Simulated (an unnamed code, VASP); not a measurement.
# ZrO2 in two plane-wave programs, part 2 of 2

Wanted: the spread between two codes on one cell, functional and k mesh. The cell is a member of a volume series, scaled by 1.04 from a relaxed one, so a pressure remains.

VASP 6.6.1 and the unnamed code.

So far: The starting structure; VASP: zone-centre phonons, LDA, volume scaled by 1.04.

## (2) VASP: zone-centre phonons, LDA, volume scaled by 1.04 (continued)

Level of this step: LDA; plane waves and PAW (Zr_sv, O) (VASP).

Numbers of over 12 decimals in the logs are rounded to 6 here.

From OUTCAR (step 2):

```text
ion  position               nearest neighbor table
   1  0.000  0.000  0.000-   3 2.21   3 2.21   3 2.21   2 2.21   3 2.21   2 2.21   2 2.21   2 2.21

  LATTYP: Found a face centered cubic cell.
 ALAT       =     5.0971327834

 Subroutine GETGRP returns: Found 48 space group operations
 (whereof 48 operations were pure point group operations)

The static configuration has the point symmetry O_h .

 Found    104 irreducible k-points:

   k-points           NKPTS =    104   k-points in BZ     NKDIM =    104   number of bands    NBANDS=     18

   dimension x,y,z NGX =    28 NGY =   28 NGZ =   28
   dimension x,y,z NGXF=    56 NGYF=   56 NGZF=   56

   ENCUT  =  560.0 eV  41.16 Ry    6.42 a.u.   6.95  6.95  6.95*2*pi/ulx,y,z

   NELECT =      24.0000    total number of electrons

 k-points in reciprocal lattice and weights: Automatic mesh
   0.00000000  0.00000000  0.00000000       0.000
   0.07142857  0.00000000  0.00000000       0.003
   0.14285714  0.00000000  0.00000000       0.003
   0.21428571  0.00000000  0.00000000       0.003
   0.28571429  0.00000000  0.00000000       0.003
   0.35714286  0.00000000  0.00000000       0.003
   0.42857143  0.00000000  0.00000000       0.003
   0.50000000  0.00000000  0.00000000       0.001
   0.07142857  0.07142857  0.00000000       0.002
[...]
-0.28571429  0.42857143  0.21428571       0.009
  -0.28571429  0.50000000  0.21428571       0.004

 average (electrostatic) potential at core
       1 -75.7788       2 -67.7252       3 -67.7252

  Total       -2.0186549     -2.0186549     -2.0186549      0.0000000      0.0000000      0.0000000
  in kB      -97.6910576    -97.6910576    -97.6910576      0.0000000      0.0000000      0.0000000
  external PRESSURE =     -97.6910576 kB  Pullay stress =       0.0000000 kB

  energy-cutoff  :      560.00
  volume of cell :       33.11
      direct lattice vectors                 reciprocal lattice vectors
     0.000000000  2.548566392  2.548566392    -0.196188729  0.196188729  0.196188729
     2.548566392  0.000000000  2.548566392     0.196188729 -0.196188729  0.196188729
     2.548566392  2.548566392  0.000000000     0.196188729  0.196188729 -0.196188729

 POSITION                                       TOTAL-FORCE (eV/Angst)
 -----------------------------------------------------------------------------------
      0.00000      0.00000      0.00000        -0.000000     -0.000000     -0.000000
      1.27428      1.27428      1.27428         0.000000     -0.000000     -0.000000
      3.82285      3.82285      3.82285         0.000000      0.000000      0.000000
 -----------------------------------------------------------------------------------
    total drift:                                0.000000      0.000000      0.000000

 MACROSCOPIC STATIC DIELECTRIC TENSOR (including local field effects in DFT)
 ------------------------------------------------------
           5.862705     0.000000     0.000000
           0.000000     5.862705     0.000000
          -0.000000     0.000000     5.862705
 ------------------------------------------------------

 PIEZOELECTRIC TENSOR (including local field effects)  for field in x, y, z        (C/m^2)
          XX          YY          ZZ          XY          YZ          ZX
  --------------------------------------------------------------------------------
  x     0.00000     0.00000     0.00000     0.00000     0.00000     0.00000
  y     0.00000     0.00000     0.00000     0.00000     0.00000     0.00000
  z     0.00000     0.00000     0.00000     0.00000     0.00000     0.00000

 BORN EFFECTIVE CHARGES (including local field effects) (in |e|, cummulative output)
 ---------------------------------------------------------------------------------
 ion    1
    1     5.73219     0.00000     0.00000
    2    -0.00000     5.73219     0.00000
    3     0.00000     0.00000     5.73219
 ion    2
    1    -2.86609     0.00000     0.00000
    2     0.00000    -2.86609     0.00000
    3    -0.00000     0.00000    -2.86609
 ion    3
    1    -2.86609     0.00000     0.00000
    2     0.00000    -2.86609     0.00000
    3    -0.00000     0.00000    -2.86609

 Eigenvectors and eigenvalues of the dynamical matrix
 ----------------------------------------------------

   1 f  =   16.391299 THz   102.989570 2PiTHz  546.754889 cm-1    67.788936 meV
             X         Y         Z           dx          dy          dz
      0.000000  0.000000  0.000000     0.000000    0.000000   -0.000000
      1.274283  1.274283  1.274283     0.009734    0.645766   -0.287910
      3.822850  3.822850  3.822850    -0.009734   -0.645766    0.287910

   2 f  =   16.391299 THz   102.989570 2PiTHz  546.754889 cm-1    67.788936 meV
             X         Y         Z           dx          dy          dz
      0.000000  0.000000  0.000000     0.000000   -0.000000    0.000000
      1.274283  1.274283  1.274283     0.707026   -0.010657   -0.000000
      3.822850  3.822850  3.822850    -0.707026    0.010657   -0.000000

   3 f  =   16.391299 THz   102.989570 2PiTHz  546.754889 cm-1    67.788936 meV
             X         Y         Z           dx          dy          dz
      0.000000  0.000000  0.000000     0.000000   -0.000000    0.000000
      1.274283  1.274283  1.274283     0.004339    0.287877    0.645839
      3.822850  3.822850  3.822850    -0.004339   -0.287877   -0.645839

   4 f  =    6.607812 THz    41.518106 2PiTHz  220.412876 cm-1    27.327701 meV
             X         Y         Z           dx          dy          dz
      0.000000  0.000000  0.000000     0.051481    0.343706    0.373469
      1.274283  1.274283  1.274283    -0.061371   -0.409737   -0.445217
      3.822850  3.822850  3.822850    -0.061371   -0.409737   -0.445217

   5 f  =    6.607812 THz    41.518106 2PiTHz  220.412876 cm-1    27.327701 meV
             X         Y         Z           dx          dy          dz
      0.000000  0.000000  0.000000    -0.507140    0.050019    0.023875
      1.274283  1.274283  1.274283     0.604568   -0.059628   -0.028461
      3.822850  3.822850  3.822850     0.604568   -0.059628   -0.028461

   6 f  =    6.607812 THz    41.518106 2PiTHz  220.412876 cm-1    27.327701 meV
             X         Y         Z           dx          dy          dz
      0.000000  0.000000  0.000000    -0.020532   -0.373667    0.346719
      1.274283  1.274283  1.274283     0.024476    0.445454   -0.413329
      3.822850  3.822850  3.822850     0.024476    0.445454   -0.413329

   7 f/i=    0.004318 THz     0.027133 2PiTHz    0.144042 cm-1     0.017859 meV
             X         Y         Z           dx          dy          dz
      0.000000  0.000000  0.000000     0.772047    0.378939    0.009278
      1.274283  1.274283  1.274283     0.323814    0.158936    0.003891
      3.822850  3.822850  3.822850     0.323814    0.158936    0.003891

   8 f/i=    0.004318 THz     0.027133 2PiTHz    0.144042 cm-1     0.017859 meV
             X         Y         Z           dx          dy          dz
      0.000000  0.000000  0.000000     0.348051   -0.700352   -0.357918
      1.274283  1.274283  1.274283     0.145981   -0.293744   -0.150119
      3.822850  3.822850  3.822850     0.145981   -0.293744   -0.150119

   9 f/i=    0.004318 THz     0.027133 2PiTHz    0.144042 cm-1     0.017859 meV
             X         Y         Z           dx          dy          dz
      0.000000  0.000000  0.000000     0.150138   -0.325038    0.782014
      1.274283  1.274283  1.274283     0.062972   -0.136328    0.327995
      3.822850  3.822850  3.822850     0.062972   -0.136328    0.327995

 MACROSCOPIC STATIC DIELECTRIC TENSOR IONIC CONTRIBUTION
 ------------------------------------------------------
          42.382280    -0.000000    -0.000000
          -0.000000    42.382280    -0.000000
          -0.000000    -0.000000    42.382280
 ------------------------------------------------------

 ELASTIC MODULI CONTR FROM IONIC RELAXATION (kBar)
 Direction    XX          YY          ZZ          XY          YZ          ZX
 --------------------------------------------------------------------------------
 XX          -0.0000      0.0000      0.0000     -0.0000      0.0000     -0.0000
 YY           0.0000     -0.0000     -0.0000     -0.0000     -0.0000      0.0000
 ZZ           0.0000     -0.0000     -0.0000      0.0000     -0.0000     -0.0000
 XY          -0.0000     -0.0000      0.0000   -193.5505      0.0000     -0.0000
 YZ           0.0000     -0.0000     -0.0000      0.0000   -193.5505     -0.0000
 ZX          -0.0000      0.0000     -0.0000     -0.0000     -0.0000   -193.5505
 --------------------------------------------------------------------------------

 PIEZOELECTRIC TENSOR IONIC CONTR  for field in x, y, z        (C/m^2)
          XX          YY          ZZ          XY          YZ          ZX
  --------------------------------------------------------------------------------
  x    -0.00000     0.00000     0.00000    -0.00000     0.00000     0.00000
  y     0.00000    -0.00000    -0.00000    -0.00000    -0.00000     0.00000
  z    -0.00000    -0.00000    -0.00000     0.00000     0.00000     0.00000
```

## (3) the unnamed code: zone-centre phonons, LDA, volume scaled by 1.04

The unnamed code runs on its default PAW (the set named soft_2) files.

The same cell, functional (in two slightly different forms) and mesh now go to the unnamed code, which takes its cutoff from its data sets.

Input file input.yaml:

```yaml
crystal:
  lattice:
    - [0.0, 2.5485663917, 2.5485663917]
    - [2.5485663917, 0.0, 2.5485663917]
    - [2.5485663917, 2.5485663917, 0.0]
  atoms:
    - { symbol: Zr, position: [0.0, 0.0, 0.0] }
    - { symbol: O, position: [0.25, 0.25, 0.25] }
    - { symbol: O, position: [0.75, 0.75, 0.75] }
hamiltonian:
  xc: lda
  pseudopotentials: { kind: paw }
kpoints:
  mp_grid: { grid: [14, 14, 14] }
scf:
  occupations: { method: fixed }
phonons:
  method: dfpt
  qpoints: [[0, 0, 0]]
  dielectric: true
  rigid_motions: translations
```

Started as:

```
dft run input.yaml --threads 4 --pin off --max-ram 9216MiB --backend cpu --events-out ev --progress --plain --runs-dir out
```

Log:

```text
Engine: dft, x86_64-unknown-linux-gnu
Pseudopotentials: kind: paw
Pseudopotential: Zr, paw, valence charge 12, recommended cutoff 420 eV (normal), Zr.paw
Pseudopotential: O, paw, valence charge 6, recommended cutoff 420 eV (normal), O.paw
Functional definition: SPW92
  exchange = slater_x
  correlation = pw_c
Crystal: 3 atoms, lattice volume = 33.107 Å³
Basis set: ecut = 420 eV, 645 PW (Γ), exchange–correlation on 50×50×50 points (8 copies of the dense FFT grid, shifted against one another)
Bands: 16, of which v1, the nominal top of the filled ones, is band 12 counted from 1 (11 counted from 0)
Symmetry: 48 space group operations
k-points: 428 of 2744 (irreducible under 4 space group operations, time reversal used)
Non-local potential: Zr, projectors of the file, l = 0: 3, l = 1: 2, l = 2: 2, l = 3: 2
Non-local potential: O, projectors of the file, l = 0: 2, l = 1: 2, l = 2: 1
PAW form: soft (Blöchl's): semilocal exchange-correlation on the pseudo side does not see the compensation charge
PAW frozen core: Zr, regenerated for the run's functional, and the local potential with it (the file was generated under x = pbe(κ = 0.804, μ = 0.219515), c = pbe(β = 0.066725))
PAW frozen core: O, regenerated for the run's functional, and the local potential with it (the file was generated under x = pbe(κ = 0.804, μ = 0.219515), c = pbe(β = 0.066725))
PAW one-centre angular grid: Zr, 590 points (default); XC on 64 Gauss nodes
PAW one-centre angular grid: O, 110 points (default); XC on 64 Gauss nodes
Initial density: superposition of atomic densities (neutral atoms: chi_scale 0, normalization atom), corrected by the library's trained network
Initial wavefunctions: pseudopotential atomic-orbital guess
Functional: x = slater, c = lda
SCF iter   1: F=—  HF=-5193.525412 eV  |F-HF|=—  |Δ(HF+E_count)|=         —  Δρ=1.68e-2  dr2=8.37e-2  ethr=1.77e-3  ⟨swp⟩=4.0  Hψ=29993  notcnv=0  defer=856
preconditioner: auto → none  [insulator: Δε(μ)=3.009 eV  Ē_g=17.003 eV  n_scr=14 (ndim 8)  ℏωp=30.3 eV  f_vac=0.022  ε∞_Penn≈4.2]
SCF iter   2: F=—  HF=-5193.517045 eV  |F-HF|=—  |Δ(HF+E_count)|=   8.37e-3  Δρ=1.33e-2  dr2=4.66e-2  ethr=3.49e-4  ⟨swp⟩=2.0  Hψ=14323  notcnv=0  defer=856
SCF iter   3: F=—  HF=-5193.504823 eV  |F-HF|=—  |Δ(HF+E_count)|=   1.22e-2  Δρ=2.43e-3  dr2=8.71e-4  ethr=1.94e-4  ⟨swp⟩=2.0  Hψ=10344  notcnv=0  defer=856
SCF iter   4: F=—  HF=-5193.504563 eV  |F-HF|=—  |Δ(HF+E_count)|=   2.60e-4  Δρ=3.45e-4  dr2=1.49e-5  ethr=3.63e-6  ⟨swp⟩=2.2  Hψ=11244  notcnv=0  defer=856
SCF iter   5: F=—  HF=-5193.504561 eV  |F-HF|=—  |Δ(HF+E_count)|=   1.45e-6  Δρ=2.50e-5  dr2=6.75e-8  ethr=6.21e-8  ⟨swp⟩=2.7  Hψ=10199  notcnv=0  defer=4
SCF iter   6: F=—  HF=-5193.504561 eV  |F-HF|=—  |Δ(HF+E_count)|=   4.71e-7  Δρ=5.43e-6  dr2=3.45e-9  ethr=2.81e-10  ⟨swp⟩=2.0  Hψ=11686  notcnv=0
SCF iter   7: F=-5193.504561 eV  HF=-5193.504561 eV  |F-HF|=2.55e-11  |Δ(HF+E_count)|=  2.00e-11  Δρ=4.42e-7  dr2=4.01e-11  ethr=1.00e-12  ⟨swp⟩=6.0  Hψ=42200  notcnv=0
SCF 1 converged in 7 iterations: F = -5193.504561 eV  dr2 = 4.01e-11
  greatest PAW one-centre occupation: 0.997 electrons in one spin orbital (limit 2), on the Zr atom at site 0 (counted from 0), in its partial waves of l = 0
NSCF: frozen V_eff on 2 k-points
DFPT response loops at Γ: preconditioner auto → none (the input reference at scf.mixing.eps_inf says where Resta's filter doesn't serve); β = 0.50; Broyden in place of MSR1
SCF converged after 7 iterations
Free energy (F): -5193.504561 eV
Harris-Foulkes:  -5193.504561 eV  (|F-HF|=2.55e-11)
Internal energy: -5193.504561 eV  (E = F + TS)
E sigma→0 (E₀):  -5193.504561 eV
Fermi energy:    11.716587 eV
--- Per-component energies (eV) ---
  E_band       = -69.202837
  E_kinetic    = 684.404360
  E_local      = -1146.362405  (includes V_loc(G=0)·N_el)
  E_nonlocal   = 179.114372
  E_hartree    = 374.387536
  E_xc         = -307.693167
  E_vxc        = -379.946880  (∫ρ·V_xc dr)
  E_paw        = -3141.998536  (= ΣΔE_a)
  E_vpaw       = -155.192527  (= ΣTr[D̂ρ^β])
  E_aug_tail   = 0.005125  (compensation charges beyond the density's cutoff)
  E_ewald      = -1835.926089
  E_core_change = 0.564244  (= ΣΔE_core)
  E_smearing   = -0.000000  (= −TS)
  E_closure    = -0.000000  (closes the sum)
  Σ components = -5193.504561   (vs F -5193.504561, Δ=0.00e0)
--- Band table (eV; the first three rows and the last of 428) ---
  k-point 0: bands = [... 8 lower, 6.4615, 11.1750, 11.1750, 11.1750, 14.9527, 14.9527, 18.0585, 21.0588]
  k-point 1: bands = [... 8 lower, 6.6059, 11.0435, 11.0715, 11.0715, 15.0613, 15.0613, 18.2422, 20.8489]
  k-point 2: bands = [... 8 lower, 7.0043, 10.7044, 10.8173, 10.8173, 15.3160, 15.3160, 18.6194, 20.4312]
  k-point 427: bands = [... 8 lower, 9.1681, 9.3565, 10.4200, 11.4030, 15.9862, 16.1764, 17.9762, 18.1087]
--- Phonons (Γ-DFPT): 2 representative perturbations + reference, on 428 of 2744 k-points (Σ response iterations 6) ---
  k mesh reduced under 4 symmetry operations, with k and −k counted as one. Each operation leaves every solved perturbation unchanged. A smaller set is not considered because the run solves the response to a homogeneous field
  ASR residual: 2.757e-4 → 0.000e0 eV/Å²; symmetrization residual: 1.134e-6 eV/Å²
  ASR residual per site (eV/Å²): 9.18e-5 2.76e-4 2.76e-4
  Γ frequencies (cm⁻¹): 0.00 0.00 0.00 216.29 216.29 216.29 544.60 544.60 544.60
  ε∞ (high-frequency dielectric tensor):
        5.853243    -0.000000     0.000000
        0.000000     5.853243     0.000000
        0.000000    -0.000000     5.853243
  ε⁰ (static dielectric tensor: ions relaxed, cell fixed):
       49.883569     0.000000     0.000000
        0.000000    49.883569     0.000000
        0.000000     0.000000    49.883569
  ε⁰ − ε∞ (ionic part):
       44.030326     0.000000     0.000000
        0.000000    44.030326     0.000000
        0.000000     0.000000    44.030326
  softest optical mode at Γ: 216.29 cm⁻¹; the repairs (sum rule, projections) moved no ω² at Γ by more than (2.20 cm⁻¹)²
  Born effective charges Z* (e; rows j = field, columns β = displacement):
    site 0:
         5.72966    0.00000    0.00000
        -0.00000    5.72966    0.00000
         0.00000    0.00000    5.72966
    site 1:
        -2.86483   -0.00000    0.00000
        -0.00000   -2.86483   -0.00000
         0.00000   -0.00000   -2.86483
    site 2:
        -2.86483    0.00000   -0.00000
         0.00000   -2.86483    0.00000
        -0.00000   -0.00000   -2.86483
  Z* charge neutrality: 5.174e-6 e pre-enforcement
  k-mesh period / interband length: 50.5 Å / 1.41 Å = 35.70 at k = (0.0000, 0.0000, 0.0000), direct gap 3.778 eV — 14 or more, which is no proof of convergence
  optical modes at Γ without the LO–TO term, one row a degenerate level:
      ω (cm⁻¹)  modes    IR ((D/Å)²/amu)
        216.29      3            95.9178
        544.60      3             0.0000
  optical modes at Γ + LO–TO along q̂ = [1.0000, 0.0000, 0.0000]:
      ω (cm⁻¹)  modes    IR ((D/Å)²/amu)
        216.29      2            63.9452
        544.60      3             0.0000
        631.41      1            31.9726
  optical modes at Γ + LO–TO along q̂ = [0.0000, 1.0000, 0.0000]:
      ω (cm⁻¹)  modes    IR ((D/Å)²/amu)
        216.29      2            63.9452
        544.60      3             0.0000
        631.41      1            31.9726
  optical modes at Γ + LO–TO along q̂ = [0.0000, 0.0000, 1.0000]:
      ω (cm⁻¹)  modes    IR ((D/Å)²/amu)
        216.29      2            63.9452
        544.60      3             0.0000
        631.41      1            31.9726
--- Phonons (arbitrary-q DFPT): 1 explicit q-point ---
  q = [0, 0, 0] (of the zone-centre solve; hermiticity 1.96e-7, symmetrization 1.84e-8): -0.00 -0.00 0.00 216.29 216.29 216.29 544.60 544.60 544.60
  sum rule: each row above includes the acoustic sum rule's correction from the zone centre's row sums; it moved no ω² by more than (2.16 cm⁻¹)²
```

The job ended after 16 s (4 threads of Intel Xeon 6975P-C (Granite Rapids), shared host; peak memory 1.2 GiB; 60 s of CPU time).

In the SCF lines HF is the Harris–Foulkes energy and dr2 the Hartree energy of the density residual, in eV; the loop may stop once dr2 is under the threshold and the program's other checks hold. Hψ counts applications of the Hamiltonian.

## (4) Side by side

Known differences besides the potentials themselves: the two LDA forms differ slightly; the cutoff is 420 eV in the unnamed code and 560 eV in VASP; VASP's log shows a relativistic correction to its local exchange, the unnamed code's none. Total energies have different zeros and are not compared.

Compared:

```tsv
quantity	unnamed code	VASP	difference
ε∞ xx	5.85	5.86	-0.16 %
ε∞ yy	5.85	5.86	-0.16 %
ε∞ zz	5.85	5.86	-0.16 %
Born charge of Zr1 (mean of the diagonal) (e)	5.73	5.73	0.00
Born charge of O2 (mean of the diagonal) (e)	-2.86	-2.87	0.00
optical mode 1 to 3 (cm⁻¹)	216.3	220.4	-1.87 %
optical mode 4 to 6 (cm⁻¹)	544.6	546.8	-0.39 %
```

Modes are paired by rising frequency and degeneracy, not by their patterns, so a pair may still set unlike modes beside each other.

## (5) Results

| Quantity | Value |
| --- | --- |
| r.m.s. difference of the optical zone-centre modes, each program's sorted by frequency (zone-centre phonons, LDA, volume scaled by 1.04) | 3.3 cm⁻¹ |
| difference in optical mode 1 to 3 (zone-centre phonons, LDA, volume scaled by 1.04) | -1.9 % |

The r.m.s. difference of the optical zone-centre modes, each program's sorted by frequency is 3.3 cm⁻¹ (zone-centre phonons, LDA, volume scaled by 1.04). Among the rows given in per cent, the largest difference of the zone-centre phonons, LDA, volume scaled by 1.04 pair is in optical mode 1 to 3, -1.9 %. How closely two codes agree says nothing of how well the functional describes the real material.

[Lines on the potential files, build, host, timing and source positions are cut from VASP's logs without a mark.]

[Logs are printed without paths, hosts, clocks, repeated set-up lines and the standing remarks that a program may print on its own settings, such as how far it seeks lower states.]

[Hosts, paths, dates, database ids (printed as entryN), source tags and the programs' standing remarks are cut or masked in the printed files.]
